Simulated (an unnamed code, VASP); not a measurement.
# HoBi: VASP beside the unnamed code

Wanted: the spread between two codes on one cell, functional and k mesh.

Method: plane waves, with VASP 6.6.1 beside it; single point at PBE, DFT+U, in the unnamed code.

In doubt: a part-filled 4f shell, where there is one, can sit in one of many states, so energies may not be the lowest and differences between runs may mislead; derivatives with an open 4f shell can jump between states, which bears on forces and vibrations.

### Step 1. The starting structure

It takes space group Fm-3m (No. 225, cubic). Conventional cell: a = 6.228 Å, b = 6.228 Å, c = 6.228 Å, α = 90.00°, β = 90.00°, γ = 90.00°. Ho has 6 Bi at 3.11 Å nearest. Nearest to Bi lie 6 Ho at 3.11 Å. Farther neighbours are not listed.

Coordinates:

```cif
data_structure
_symmetry_space_group_name_H-M 'Fm-3m'
_symmetry_Int_Tables_number 225
_cell_length_a 6.2280
_cell_length_b 6.2280
_cell_length_c 6.2280
_cell_angle_alpha 90.000
_cell_angle_beta 90.000
_cell_angle_gamma 90.000
_cell_volume 241.57
loop_
_atom_site_label
_atom_site_type_symbol
_atom_site_symmetry_multiplicity
_atom_site_Wyckoff_symbol
_atom_site_fract_x
_atom_site_fract_y
_atom_site_fract_z
_atom_site_occupancy
Ho1 Ho 4 a 0.00000 0.00000 0.00000 1
Bi1 Bi 4 b 0.50000 0.00000 0.00000 1
```

### Step 2. The unnamed code: single point, PBE, DFT+U

The unnamed code runs on its default PAW (the set named soft_2) files.

With cell and atoms fixed, the geometry can't cause a difference; cores, projectors, grids and the points listed under the comparison can.

Input file input.yaml:

```yaml
crystal:
  lattice:
    - [0.0, 3.114, 3.114]
    - [3.114, 0.0, 3.114]
    - [3.114, 3.114, 0.0]
  atoms:
    - { symbol: Ho, position: [0.0, 0.0, 0.0], spin: 4.0 }
    - { symbol: Bi, position: [0.5, 0.5, 0.5] }
hamiltonian:
  xc: pbe
  pseudopotentials: { kind: paw }
  hubbard: { sites: [{ species: Ho, l: f, u_eff: 6.0 }] }
magnetization:
  spin_polarized: true
kpoints:
  mp_grid: { grid: [10, 10, 10] }
scf:
  occupations: { method: fermi_dirac, width: 0.15 }
  n_extra_bands: 8
output:
  forces: true
  stress: true
  eigenvalues: true
```

Run with:

```sh
$ dft run input.yaml --threads 2 --pin off --max-ram 4608MiB --backend cpu --events-out ev --progress --plain --runs-dir out
```

Numbers of over 12 decimals in the logs are rounded to 6 here.

Log:

```text
Ho: projections on atomic orbitals take those of the free atom [Kr 4d10] 4f11 5s2 5p6 5d0 6s2, of charge +0.00 (hamiltonian.pseudopotentials.projection_atoms); the dataset's partial waves leave at most 4.5e-4 of an orbital's norm unspanned inside its sphere
Bi: projections on atomic orbitals take those of the free atom [Xe 4f14] 5d10 6s2 6p3, of charge +0.00 (hamiltonian.pseudopotentials.projection_atoms); the dataset's partial waves leave at most 4.7e-5 of an orbital's norm unspanned inside its sphere
scf.n_extra_bands = 8 over 18 filled bands (N_el = 36.0): the run solves 26 bands
Engine: dft, aarch64-unknown-linux-gnu
Pseudopotentials: kind: paw
Pseudopotential: Ho, paw, valence charge 21, recommended cutoff 420 eV (normal), Ho.paw
Pseudopotential: Bi, paw, valence charge 15, recommended cutoff 420 eV (normal), Bi.paw
Functional definition: PBE
  parameter kappa = 0.804
  parameter beta = 0.066725
  exchange = pbe_x(kappa = kappa, mu = beta*pi^2/3)
  correlation = pbe_c(beta = beta)
Crystal: 2 atoms, lattice volume = 60.393 Å³
Basis set: ecut = 420 eV, 1243 PW (Γ), exchange–correlation on 60×60×60 points (8 copies of the dense FFT grid, shifted against one another)
Bands: 26, of which v1, the nominal top of the filled ones, is band 18 counted from 1 (17 counted from 0)
Symmetry: 48 space group operations
Space group: Fm-3m (ITA 225), of the structure as read, at distance tolerance 3.9e-5 Å
Magnetic group: BNS 225.116 (UNI 1618), of the structure as read, at distance tolerance 3.9e-5 Å
k-points: 47 of 1000
Non-local potential: Ho, projectors of the file, l = 0: 3, l = 1: 2, l = 2: 2, l = 3: 3
Non-local potential: Bi, projectors of the file, l = 0: 2, l = 1: 2, l = 2: 2, l = 3: 2
PAW form: soft (Blöchl's): semilocal exchange-correlation on the pseudo side does not see the compensation charge
PAW one-centre angular grid: Ho, 590 points (default); XC on 64 Gauss nodes
PAW one-centre angular grid: Bi, 590 points (default); XC on 64 Gauss nodes
Initial density: superposition of atomic densities (chi_scale 0.1, normalization cell, long waves kept (reshape's long-wave potential 0.00 eV rms))
Initial wavefunctions: pseudopotential atomic-orbital guess
Functional: x = pbe(κ = 0.804, μ = 0.219515), c = pbe(β = 0.066725)
SCF iter   1: F=—  HF=-23717.131368 eV  |F-HF|=—  |Δ(HF+E_count)|=         —  Δρ=2.63e-2 (↑2.63e-2 ↓1.82e-2)  dr2=1.68e0  dr2_m=4.75e-2  M=3.608 μB ∫|m|=3.634 μB  β_m=0.30  ethr=3.10e-3  ⟨swp⟩=5.4  Hψ=9708  notcnv=0  defer=35
preconditioner: auto → Kerker (q_TF=auto, 2.503 Å⁻¹)  [metal: Δε(μ)=0.030 eV  Ē_g=16.059 eV  σ=0.150 eV  W_gap=0.05  n_scr=14 (ndim 8)  ℏωp=27.9 eV  f_vac=0.000  D(μ)=1.03/eV (n_scr^D=8)]
spin=Collinear: Kerker preconditioning applied to the charge; magnetization (m = ρ↑ − ρ↓) channel mixes plain (no charge-response kernel on spin).
SCF iter   2: F=—  HF=-23716.267650 eV  |F-HF|=—  |Δ(HF+E_count)|=   8.64e-1  Δρ=3.70e-2 (↑1.78e-2 ↓3.70e-2)  dr2=5.20e-1  dr2_m=2.93e-1  M=3.860 μB ∫|m|=3.901 μB  β_m=0.48  ethr=3.10e-3  ⟨swp⟩=1.8  Hψ=3405  notcnv=0  defer=1
SCF iter   3: F=—  HF=-23716.482229 eV  |F-HF|=—  |Δ(HF+E_count)|=   2.15e-1  Δρ=2.16e-2 (↑1.32e-2 ↓2.16e-2)  dr2=1.42e-1  dr2_m=1.30e-1  M=3.875 μB ∫|m|=3.922 μB  β_m=0.25  ethr=1.44e-3  ⟨swp⟩=2.2  Hψ=4477  notcnv=0
SCF iter   4: F=—  HF=-23716.594582 eV  |F-HF|=—  |Δ(HF+E_count)|=   1.12e-1  Δρ=1.84e-2 (↑8.78e-3 ↓1.84e-2)  dr2=1.09e-1  dr2_m=7.53e-2  M=3.894 μB ∫|m|=3.944 μB  β_m=0.61  ethr=3.94e-4  ⟨swp⟩=1.4  Hψ=3149  notcnv=0
SCF iter   5: F=—  HF=-23716.736433 eV  |F-HF|=—  |Δ(HF+E_count)|=   1.42e-1  Δρ=1.38e-2 (↑1.94e-3 ↓1.38e-2)  dr2=9.13e-2  dr2_m=2.64e-2  M=3.984 μB ∫|m|=4.053 μB  β_m=0.65  ethr=3.03e-4  ⟨swp⟩=2.4  Hψ=4187  notcnv=0
SCF iter   6: F=—  HF=-23716.766344 eV  |F-HF|=—  |Δ(HF+E_count)|=   2.99e-2  Δρ=7.16e-3 (↑6.03e-4 ↓7.16e-3)  dr2=3.33e-2  dr2_m=6.68e-3  M=4.007 μB ∫|m|=4.083 μB  β_m=0.62  ethr=2.53e-4  ⟨swp⟩=2.0  Hψ=4426  notcnv=0
SCF iter   7: F=—  HF=-23716.773354 eV  |F-HF|=—  |Δ(HF+E_count)|=   7.01e-3  Δρ=2.79e-3 (↑3.14e-4 ↓2.79e-3)  dr2=5.42e-3  dr2_m=1.15e-3  M=4.003 μB ∫|m|=4.081 μB  β_m=0.77  ethr=9.25e-5  ⟨swp⟩=2.0  Hψ=3191  notcnv=1
SCF iter   8: F=—  HF=-23716.778526 eV  |F-HF|=—  |Δ(HF+E_count)|=   5.17e-3  Δρ=8.58e-4 (↑2.05e-4 ↓8.58e-4)  dr2=5.71e-4  dr2_m=7.79e-5  M=3.990 μB ∫|m|=4.067 μB  β_m=0.88  ethr=1.51e-5  ⟨swp⟩=2.0  Hψ=4625  notcnv=0
SCF iter   9: F=—  HF=-23716.778861 eV  |F-HF|=—  |Δ(HF+E_count)|=   3.34e-4  Δρ=9.63e-4 (↑9.11e-5 ↓9.63e-4)  dr2=5.21e-4  dr2_m=1.24e-4  M=3.987 μB ∫|m|=4.063 μB  β_m=0.94  ethr=1.59e-6  ⟨swp⟩=2.1  Hψ=4336  notcnv=0
SCF iter  10: F=—  HF=-23714.736775 eV  |F-HF|=—  |Δ(HF+E_count)|=         —  Δρ=1.16e-1 (↑5.93e-2 ↓1.16e-1)  dr2=1.87e0  dr2_m=4.23e0  M=2.611 μB ∫|m|=2.682 μB  β_m=0.94  ethr=1.45e-6  ⟨swp⟩=2.0  Hψ=4330  notcnv=0
[...]
SCF iter  18: F=—  HF=-23716.358189 eV  |F-HF|=—  |Δ(HF+E_count)|=   6.67e-3  Δρ=1.63e-3 (↑1.63e-3 ↓1.17e-3)  dr2=1.09e-4  dr2_m=1.08e-3  M=3.216 μB ∫|m|=3.216 μB  β_m=0.99  ethr=1.45e-6  ⟨swp⟩=3.1  Hψ=5439  notcnv=0
SCF iter  19: F=—  HF=-23716.357973 eV  |F-HF|=—  |Δ(HF+E_count)|=   2.17e-4  Δρ=1.09e-3 (↑9.08e-5 ↓1.09e-3)  dr2=6.49e-4  dr2_m=1.78e-4  M=3.216 μB ∫|m|=3.216 μB  β_m=0.88  ethr=3.03e-7  ⟨swp⟩=2.0  Hψ=4819  notcnv=0
Symmetry: 24 space group operations
k-points: 61 of 1000
Initial density: handed on by an earlier stage of this run
SCF iter   1: F=—  HF=-23716.784473 eV  |F-HF|=—  |Δ(HF+E_count)|=         —  Δρ=1.80e-2 (↑1.72e-4 ↓1.80e-2)  dr2=2.24e-2  dr2_m=4.46e-2  M=3.976 μB ∫|m|=4.064 μB  ethr=2.78e-6  ⟨swp⟩=6.7  Hψ=17907  notcnv=0  defer=54
iteration 1: the SCF starts in the orbital order of the open f shells that the search before it chose, by its bands or by converging an SCF in each of two, with that order's moments; the next order that was found lies 404 meV higher
preconditioner: auto → Kerker (q_TF=auto, 2.503 Å⁻¹)  [metal: Δε(μ)=0.171 eV  Ē_g=16.850 eV  σ=0.150 eV  W_gap=0.27  n_scr=14 (ndim 8)  ℏωp=27.9 eV  f_vac=0.000  D(μ)=0.34/eV (n_scr^D=0)]
spin=Collinear: Kerker preconditioning applied to the charge; magnetization (m = ρ↑ − ρ↓) channel mixes plain (no charge-response kernel on spin).
SCF iter   2: F=—  HF=-23716.796673 eV  |F-HF|=—  |Δ(HF+E_count)|=   1.22e-2  Δρ=3.57e-3 (↑1.81e-3 ↓3.57e-3)  dr2=1.91e-2  dr2_m=4.73e-4  M=3.997 μB ∫|m|=4.088 μB  β_m=0.30  ethr=2.78e-6  ⟨swp⟩=3.1  Hψ=9580  notcnv=0
SCF iter   3: F=—  HF=-23716.792026 eV  |F-HF|=—  |Δ(HF+E_count)|=   4.65e-3  Δρ=6.44e-4 (↑6.44e-4 ↓5.15e-4)  dr2=1.71e-3  dr2_m=1.66e-5  M=3.984 μB ∫|m|=4.074 μB  β_m=0.31  ethr=2.78e-6  ⟨swp⟩=2.8  Hψ=6368  notcnv=0
SCF iter   4: F=—  HF=-23716.791705 eV  |F-HF|=—  |Δ(HF+E_count)|=   3.21e-4  Δρ=5.17e-4 (↑5.17e-4 ↓4.12e-4)  dr2=1.07e-3  dr2_m=8.84e-6  M=3.984 μB ∫|m|=4.075 μB  β_m=0.53  ethr=2.78e-6  ⟨swp⟩=1.5  Hψ=4009  notcnv=0
SCF iter   5: F=—  HF=-23716.791379 eV  |F-HF|=—  |Δ(HF+E_count)|=   3.26e-4  Δρ=4.46e-4 (↑7.44e-5 ↓4.46e-4)  dr2=7.06e-5  dr2_m=2.80e-5  M=3.981 μB ∫|m|=4.072 μB  β_m=0.77  ethr=2.78e-6  ⟨swp⟩=2.7  Hψ=5836  notcnv=0
SCF iter   6: F=—  HF=-23716.791419 eV  |F-HF|=—  |Δ(HF+E_count)|=   3.99e-5  Δρ=5.55e-5 (↑4.86e-5 ↓5.55e-5)  dr2=3.98e-6  dr2_m=2.15e-8  M=3.981 μB ∫|m|=4.072 μB  β_m=0.76  ethr=1.96e-7  ⟨swp⟩=2.0  Hψ=5382  notcnv=0
SCF iter   7: F=—  HF=-23716.791419 eV  |F-HF|=—  |Δ(HF+E_count)|=   4.89e-7  Δρ=2.71e-5 (↑8.89e-6 ↓2.71e-5)  dr2=7.91e-7  dr2_m=1.28e-7  M=3.981 μB ∫|m|=4.072 μB  β_m=0.88  ethr=1.10e-8  ⟨swp⟩=2.0  Hψ=5352  notcnv=0
SCF iter   8: F=-23716.791419 eV  HF=-23716.791419 eV  |F-HF|=5.92e-8  |Δ(HF+E_count)|=   1.18e-7  Δρ=8.63e-6 (↑2.96e-6 ↓8.63e-6)  dr2=9.78e-8  dr2_m=1.03e-8  M=3.981 μB ∫|m|=4.072 μB  ethr=2.78e-10  ⟨swp⟩=4.8  Hψ=16163  notcnv=0
SCF 1 converged in 8 iterations: F = -23716.791419 eV  dr2 = 9.78e-8
  greatest PAW one-centre occupation: 0.995 electrons in one spin orbital (limit 2), on the Ho atom at site 0 (counted from 0), in its partial waves of l = 0
SCF converged after 27 iterations (19 of them in the search for the orbital order of the open f shells)
Magnetization: 3.9809 μB (19.9905 up, 16.0095 down)
Absolute magnetization: 4.0662 μB (∫|ρ↑−ρ↓|, with the PAW one-centre terms)
Spin contamination: 0.0242 ħ² per cell (⟨S²⟩ above its minimum at these occupations)
Per-site moments (μB) at R_I (Å): [(3.994774, 1.284525), (-0.032098, 1.284525)]
Free energy (F): -23716.791419 eV
Harris-Foulkes:  -23716.791419 eV  (|F-HF|=5.92e-8)
Internal energy: -23716.744416 eV  (E = F + TS)
E sigma→0 (E₀):  -23716.767917 eV
Entropy (-TS):   -0.047003 eV (-23.501 meV/atom)
Fermi energy:    12.432444 eV
--- Per-component energies (eV) ---
  E_band       = -130.838888
  E_kinetic    = 682.523969
  E_local      = -5370.809661  (includes V_loc(G=0)·N_el)
  E_nonlocal   = 1160.695552
  E_hartree    = 2137.513855
  E_xc         = -349.788008
  E_vxc        = -372.873844  (∫ρ·V_xc dr)
  E_hubbard    = 0.269525  (on-site DFT+U / exact-exchange correction)
  E_vhub       = -29.562035  (the Hubbard potential's part of the band-sum identity)
  E_paw        = -17653.498628  (= ΣΔE_a)
  E_vpaw       = -475.858624  (= ΣTr[D̂ρ^β])
  E_aug_tail   = -0.000407  (compensation charges beyond the density's cutoff)
  E_ewald      = -4323.650613
  E_smearing   = -0.047003  (= −TS)
  E_closure    = -0.000000  (closes the sum)
  Σ components = -23716.791419   (vs F -23716.791419, Δ=0.00e0)
--- Forces (eV/Å), atoms counted from 1 ---
  atom   1  Ho    -0.00000000     0.00000000     0.00000000
  atom   2  Bi     0.00000000    -0.00000000    -0.00000000
  max |Σ_I F_I| component: 1.91e-28 eV/Å
--- Stress (GPa, compression-positive) ---
        2.473459      -0.000000      -0.000000
       -0.000000       2.473459       0.000000
        0.000000       0.000000       2.473459
  P = ⅓ Tr σ = 2.4735 GPa (24.735 kbar)
--- Band table (eV; the first three rows and the last of 122) ---
  k-point 0 ↑: bands = [... 14 lower, 4.1113, 4.1113, 4.1113, 13.4845, 13.4845, 13.4845, 13.4864, 13.4864, ... 4 higher]
  k-point 1 ↑: bands = [... 14 lower, 4.1107, 4.1107, 4.1121, 12.0661, 12.6435, 12.6435, 13.6989, 13.6989, ... 4 higher]
  k-point 2 ↑: bands = [... 14 lower, 4.1093, 4.1093, 4.1150, 10.5173, 11.7834, 11.7834, 13.8942, 14.0033, ... 4 higher]
  k-point 60 ↓: bands = [... 14 lower, 10.2551, 10.3037, 13.1253, 13.1667, 13.1849, 13.3710, 14.5332, 15.3633, ... 4 higher]
Occupation matrices written to <dir>
```

Run time: 1.9 min. Hardware: 2 threads of Arm Neoverse V1, shared host; peak memory 0.53 GiB.

In the SCF lines HF is the Harris–Foulkes energy and dr2 the Hartree energy of the density residual, in eV; the loop may stop once dr2 is under the threshold and the program's other checks hold. Hψ counts applications of the Hamiltonian.

The run ends at a pressure of 2.47 GPa.

(Part 1 of 2 ends here.)

[Lines on the potential files, build, host, timing and source positions are cut from VASP's logs without a mark.]

[Logs are printed without paths, hosts, clocks, repeated set-up lines and the standing remarks that a program may print on its own settings, such as how far it seeks lower states.]

[Hosts, paths, dates, database ids (printed as entryN), source tags and the programs' standing remarks are cut or masked in the printed files.]
